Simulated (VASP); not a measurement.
# Vibrations of TiS3: a test of the settings

How far do the zone-centre frequencies of TiS3 depend on the numerical settings? The starting structure is a computed structure from the Materials Project.

Calculated with VASP 6.6.1; Kohn-Sham DFT with plane waves and PAW; LDA.

### Step 1. The starting structure

Symmetry: P2_1/m, No. 11, monoclinic system. The conventional cell has a = 5.033 Å, b = 3.417 Å, c = 8.973 Å, α = 90.00°, β = 96.83°, γ = 90.00°. Ti has 8 S at 2.46 to 2.67 Å nearest. S has 1 S at 2.03 Å and 2 Ti at 2.49 Å nearest. Nearest to S lie 4 Ti at 2.46 to 2.67 Å. S has 1 S at 2.03 Å and 2 Ti at 2.49 Å nearest. Farther neighbours and most contacts between anions are not listed.

Structure file:

```cif
data_structure
_symmetry_space_group_name_H-M 'P 1'
_symmetry_Int_Tables_number 1
_cell_length_a 5.0332
_cell_length_b 3.4165
_cell_length_c 8.9732
_cell_angle_alpha 90.000
_cell_angle_beta 96.831
_cell_angle_gamma 90.000
_cell_volume 153.21
loop_
_atom_site_label
_atom_site_type_symbol
_atom_site_fract_x
_atom_site_fract_y
_atom_site_fract_z
_atom_site_occupancy
Ti1 Ti 0.71869 0.25000 0.35058 1
Ti2 Ti 0.28131 0.75000 0.64942 1
S3 S 0.48080 0.75000 0.18248 1
S4 S 0.51920 0.25000 0.81752 1
S5 S 0.76053 0.75000 0.54879 1
S6 S 0.23947 0.25000 0.45121 1
S7 S 0.11701 0.25000 0.81900 1
S8 S 0.88299 0.75000 0.18100 1
```

### Step 2. Reference modes

The cell comes from a relaxation at this level, not shown (137.80 Å³).

The input, INCAR:

```
SYSTEM = TiS3
PREC = Accurate
ENCUT = 450
EDIFF = 1E-08
NELM = 100
ISMEAR = 0
SIGMA = 0.03
LREAL = .FALSE.
ALGO = Normal
GGA = CA
NBANDS = 38
LASPH = .TRUE.
LORBIT = 11
LWAVE = .FALSE.
LCHARG = .FALSE.
KPAR = 8
IBRION = 6
NFREE = 2
POTIM = 0.015
NSW = 1
ISIF = 2
```

The input, POSCAR:

```
TiS3
1.0
    4.8536534374      0.0000000000     -0.0149824048
    0.0000000000      3.3408741962      0.0000000000
   -1.0557324884      0.0000000000      8.5010540830
Ti S
2 6
Direct
    0.7154603349      0.2500000000      0.3442698057
    0.2845396651      0.7500000000      0.6557301943
    0.4647920525      0.7500000000      0.1739146178
    0.5352079475      0.2500000000      0.8260853822
    0.7619937542      0.7500000000      0.5520826047
    0.2380062458      0.2500000000      0.4479173953
    0.1174615433      0.2500000000      0.8307795876
    0.8825384567      0.7500000000      0.1692204124
```

The input, KPOINTS:

```
Automatic mesh
0
Gamma
4 6 4
0 0 0
```

The projector-augmented-wave data sets are Ti_sv and S (LDA family, release 64).

The run is started by

```sh
mpirun -np 8 vasp_std
```

The log of the run:

```text
[banner, memory and clock lines left out]
running    8 mpi-ranks, on    1 nodes
 distrk:  each k-point on    1 cores,    8 groups
 distr:  one band on    1 cores,    1 groups

 POSCAR found type information on POSCAR TiS
 POSCAR found :  2 types and       8 ions
|                                                                             |
|           W    W    AA    RRRRR   N    N  II  N    N   GGGG   !!!           |
|           W    W   A  A   R    R  NN   N  II  NN   N  G    G  !!!           |
|           W    W  A    A  R    R  N N  N  II  N N  N  G       !!!           |
|           W WW W  AAAAAA  RRRRR   N  N N  II  N  N N  G  GGG   !            |
|           WW  WW  A    A  R   R   N   NN  II  N   NN  G    G                |
|           W    W  A    A  R    R  N    N  II  N    N   GGGG   !!!           |
|                                                                             |
|     For optimal performance we recommend to set                             |
|       NCORE = 2 up to number-of-cores-per-socket                            |
|     NCORE specifies how many cores store one orbital (NPAR=cpu/NCORE).      |
|     This setting can greatly improve the performance of VASP for DFT.       |
|     The default, NCORE=1 might be grossly inefficient on modern             |
|     multi-core architectures or massively parallel machines. Do your        |
|     Unfortunately you need to use the default for GW and RPA                |
|     calculations (for HF NCORE is supported but not extensively tested      |
|     yet).                                                                   |
|                                                                             |

 LDA part: xc-table for (Slater(with rela. corr.)+CA(PZ))
 , standard interpolation
 POSCAR, INCAR and KPOINTS ok, starting setup
 FFT: planning ... GRIDC
 FFT: planning ... GRID_SOFT
 FFT: planning ... GRID
 WAVECAR not read
 entering main loop
       N       E                     dE             d eps       ncg     rms          rms(c)
DAV:   1     0.603600864657E+03    0.60360E+03   -0.26355E+04  3088   0.145E+03
DAV:   2     0.312832549744E+02   -0.57232E+03   -0.55300E+03  3170   0.417E+02
DAV:   3    -0.532010249645E+02   -0.84484E+02   -0.82212E+02  4726   0.141E+02
DAV:   4    -0.596823761148E+02   -0.64814E+01   -0.64590E+01  4616   0.360E+01
DAV:   5    -0.600282359776E+02   -0.34586E+00   -0.34568E+00  4380   0.678E+00    0.272E+01
DAV:   6    -0.561604640347E+02    0.38678E+01   -0.50186E+01  4440   0.463E+01    0.182E+01
DAV:   7    -0.547408497595E+02    0.14196E+01   -0.32111E+01  4292   0.379E+01    0.110E+01
DAV:   8    -0.538861036402E+02    0.85475E+00   -0.33506E+00  4116   0.133E+01    0.285E+00
DAV:   9    -0.539089250423E+02   -0.22821E-01   -0.32623E-01  4800   0.258E+00    0.157E+00
DAV:  10    -0.538967898971E+02    0.12135E-01   -0.84849E-02  4126   0.195E+00    0.470E-01
DAV:  11    -0.538973916950E+02   -0.60180E-03   -0.12383E-02  4180   0.658E-01    0.308E-01
DAV:  12    -0.538965127784E+02    0.87892E-03   -0.35930E-03  4266   0.401E-01    0.791E-02
DAV:  13    -0.538965143211E+02   -0.15427E-05   -0.52774E-04  4552   0.109E-01    0.472E-02
DAV:  14    -0.538965060729E+02    0.82482E-05   -0.42484E-05  4158   0.399E-02    0.292E-02
DAV:  15    -0.538965038832E+02    0.21897E-05   -0.24429E-05  4792   0.284E-02    0.851E-03
DAV:  16    -0.538965039137E+02   -0.30490E-07   -0.30417E-06  4068   0.106E-02    0.257E-03
DAV:  17    -0.538965038474E+02    0.66270E-07   -0.38462E-07  4520   0.417E-03    0.141E-03
DAV:  18    -0.538965038513E+02   -0.38644E-08   -0.37970E-08  3388   0.120E-03
   1 F= -.53896504E+02 E0= -.53896396E+02  d E =-.215421E-03
[... from here on, the cycles between the ionic steps are left out ...]
   2 F= -.53895057E+02 E0= -.53894944E+02  d E =-.225992E-03
   3 F= -.53895061E+02 E0= -.53894955E+02  d E =-.213000E-03
   4 F= -.53895566E+02 E0= -.53895472E+02  d E =-.186399E-03
   5 F= -.53895566E+02 E0= -.53895472E+02  d E =-.186367E-03
   6 F= -.53894497E+02 E0= -.53894457E+02  d E =-.817414E-04
   7 F= -.53894488E+02 E0= -.53894316E+02  d E =-.344121E-03
   8 F= -.53894356E+02 E0= -.53894254E+02  d E =-.204339E-03
   9 F= -.53894457E+02 E0= -.53894344E+02  d E =-.225782E-03
  10 F= -.53896207E+02 E0= -.53896101E+02  d E =-.212384E-03
  11 F= -.53896207E+02 E0= -.53896101E+02  d E =-.212343E-03
  12 F= -.53895899E+02 E0= -.53895793E+02  d E =-.212378E-03
  13 F= -.53895926E+02 E0= -.53895818E+02  d E =-.216908E-03
  14 F= -.53895609E+02 E0= -.53895491E+02  d E =-.235209E-03
  15 F= -.53895608E+02 E0= -.53895516E+02  d E =-.183752E-03
  16 F= -.53896287E+02 E0= -.53896200E+02  d E =-.174499E-03
  17 F= -.53896287E+02 E0= -.53896200E+02  d E =-.174480E-03
  18 F= -.53895146E+02 E0= -.53894986E+02  d E =-.319799E-03
  19 F= -.53895072E+02 E0= -.53895016E+02  d E =-.112099E-03
  20 F= -.53894386E+02 E0= -.53894280E+02  d E =-.213561E-03
  21 F= -.53894479E+02 E0= -.53894370E+02  d E =-.217190E-03
  22 F= -.53896241E+02 E0= -.53896135E+02  d E =-.212756E-03
  23 F= -.53896241E+02 E0= -.53896135E+02  d E =-.212714E-03
  24 F= -.53895937E+02 E0= -.53895840E+02  d E =-.195289E-03
 Finite differences progress:
  Degree of freedom:  12/ 12
  Displacement:        1/  2
  Total:              23/ 24
 bond charge predicted
       N       E                     dE             d eps       ncg     rms          rms(c)
DAV:   1    -0.538929006318E+02    0.30367E-02   -0.99265E-01  3052   0.319E+00    0.468E-01
DAV:   2    -0.538963884339E+02   -0.34878E-02   -0.42525E-02  3864   0.102E+00    0.257E-01
DAV:   3    -0.538961356791E+02    0.25275E-03   -0.34587E-03  4412   0.423E-01    0.150E-01
DAV:   4    -0.538960195546E+02    0.11612E-03   -0.69149E-04  4226   0.215E-01    0.123E-01
DAV:   5    -0.538959672626E+02    0.52292E-04   -0.29753E-04  3768   0.107E-01    0.410E-02
DAV:   6    -0.538959653500E+02    0.19127E-05   -0.62103E-05  4172   0.648E-02    0.143E-02
DAV:   7    -0.538959637581E+02    0.15919E-05   -0.99408E-06  4110   0.273E-02    0.972E-03
DAV:   8    -0.538959632500E+02    0.50806E-06   -0.16871E-06  3892   0.902E-03    0.366E-03
DAV:   9    -0.538959631230E+02    0.12697E-06   -0.84594E-07  3648   0.378E-03    0.924E-04
DAV:  10    -0.538959631314E+02   -0.83646E-08   -0.11930E-07  3362   0.178E-03    0.115E-03
DAV:  11    -0.538959631318E+02   -0.44201E-09   -0.78700E-09  2254   0.514E-04
  25 F= -.53895963E+02 E0= -.53895846E+02  d E =-.234003E-03
 Finite differences progress:
  Degree of freedom:  12/ 12
  Displacement:        2/  2
  Total:              24/ 24
```

Run time: 5.4 min. Hardware: 8 MPI ranks of AMD EPYC 9R45, shared host; peak memory 3.3 GiB; 39 min of CPU time.

The logs omit lines about the potential files and the build; timing stands in the text.

[end of part 1 of 3]

[Lines on the potential files, build, host, timing and source positions are cut from VASP's logs without a mark.]

[Logs are printed without paths, hosts, clocks, repeated set-up lines and the standing remarks that a program may print on its own settings, such as how far it seeks lower states.]

[Hosts, paths, dates, database ids (printed as entryN), source tags and the programs' standing remarks are cut or masked in the printed files.]
